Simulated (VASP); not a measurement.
# KCl: relaxation of the cell

KCl, Fm-3m (no. 225), 2 atoms in the cell. PBE; PAW potentials K_sv, Cl (PBE set).

## Input

INCAR.step1:
```
SYSTEM = KCl
PREC     = Accurate       ! precision mode
ENCUT    = 470            ! plane-wave cutoff, eV
EDIFF    = 1E-8           ! SCF threshold, eV
ISMEAR   = 0              ! smearing method
SIGMA    = 0.02           ! smearing width, eV
LREAL    = .FALSE.        ! projectors in reciprocal space
LASPH    = .TRUE.         ! aspherical terms in the spheres
ALGO     = Normal         ! electronic algorithm
NELM     = 120            ! most SCF steps
LWAVE    = .FALSE.        ! write WAVECAR
LCHARG   = .FALSE.        ! write CHGCAR
GGA      = PE             ! functional
IBRION   = 2              ! ionic algorithm
ISIF     = 3              ! what is computed and relaxed
NSW      = 60             ! ionic steps
EDIFFG   = -0.005         ! ionic threshold
KPAR     = 2             
```

INCAR.step2, as INCAR.step1 but for:
```
- IBRION = 2
- EDIFFG = -0.005
+ IBRION = 1
+ EDIFFG = -0.001
```

KPOINTS:
```
k-points
0
Gamma
  8 8 8
```

POSCAR.step1:
```
KCl
1.0
    0.0000000000      3.1464700000      3.1464700000
    3.1464700000      0.0000000000      3.1464700000
    3.1464700000      3.1464700000      0.0000000000
K Cl
1 1
Direct
    0.0000000000      0.0000000000      0.0000000000
    0.5000000000      0.5000000000      0.5000000000
```

Commands (each step's output is kept before the next begins):
```
cat potpaw_PBE.64/K_sv/POTCAR potpaw_PBE.64/Cl/POTCAR > POTCAR
cp INCAR.step1 INCAR
cp POSCAR.step1 POSCAR
mpirun -np 2 vasp_std > vasp.out
cp CONTCAR POSCAR
cp INCAR.step2 INCAR
mpirun -np 2 vasp_std > vasp.out
```

## Result

- Volume (A^3): 64.972
- Pressure left (GPa): 0.00
- Ionic steps: 5
- SCF steps in all: 68

Ionic steps (each pass sets up its plane waves anew for its first cell):

| Pass | Step | Energy (eV) | Volume (A^3/atom) | Pressure (GPa) | SCF steps |
|---|---|---|---|---|---|
| 1 | 1 | -6.80349 | 31.1509 | 0.76 | 15 |
| 1 | 2 | -6.80815 | 31.8247 | 0.35 | 13 |
| 1 | 3 | -6.80957 | 32.5360 | -0.03 | 13 |
| 1 | 4 | -6.80958 | 32.4860 | -0.00 | 11 |
| 2 | 5 | -6.81062 | 32.4860 | -0.00 | 16 |

The volume after each pass is 32.4860, 32.4860 A^3/atom.

VASP 6.6.1 took 53 s on 2 cores (Intel Xeon Platinum 8488C (Sapphire Rapids)), a shared host.
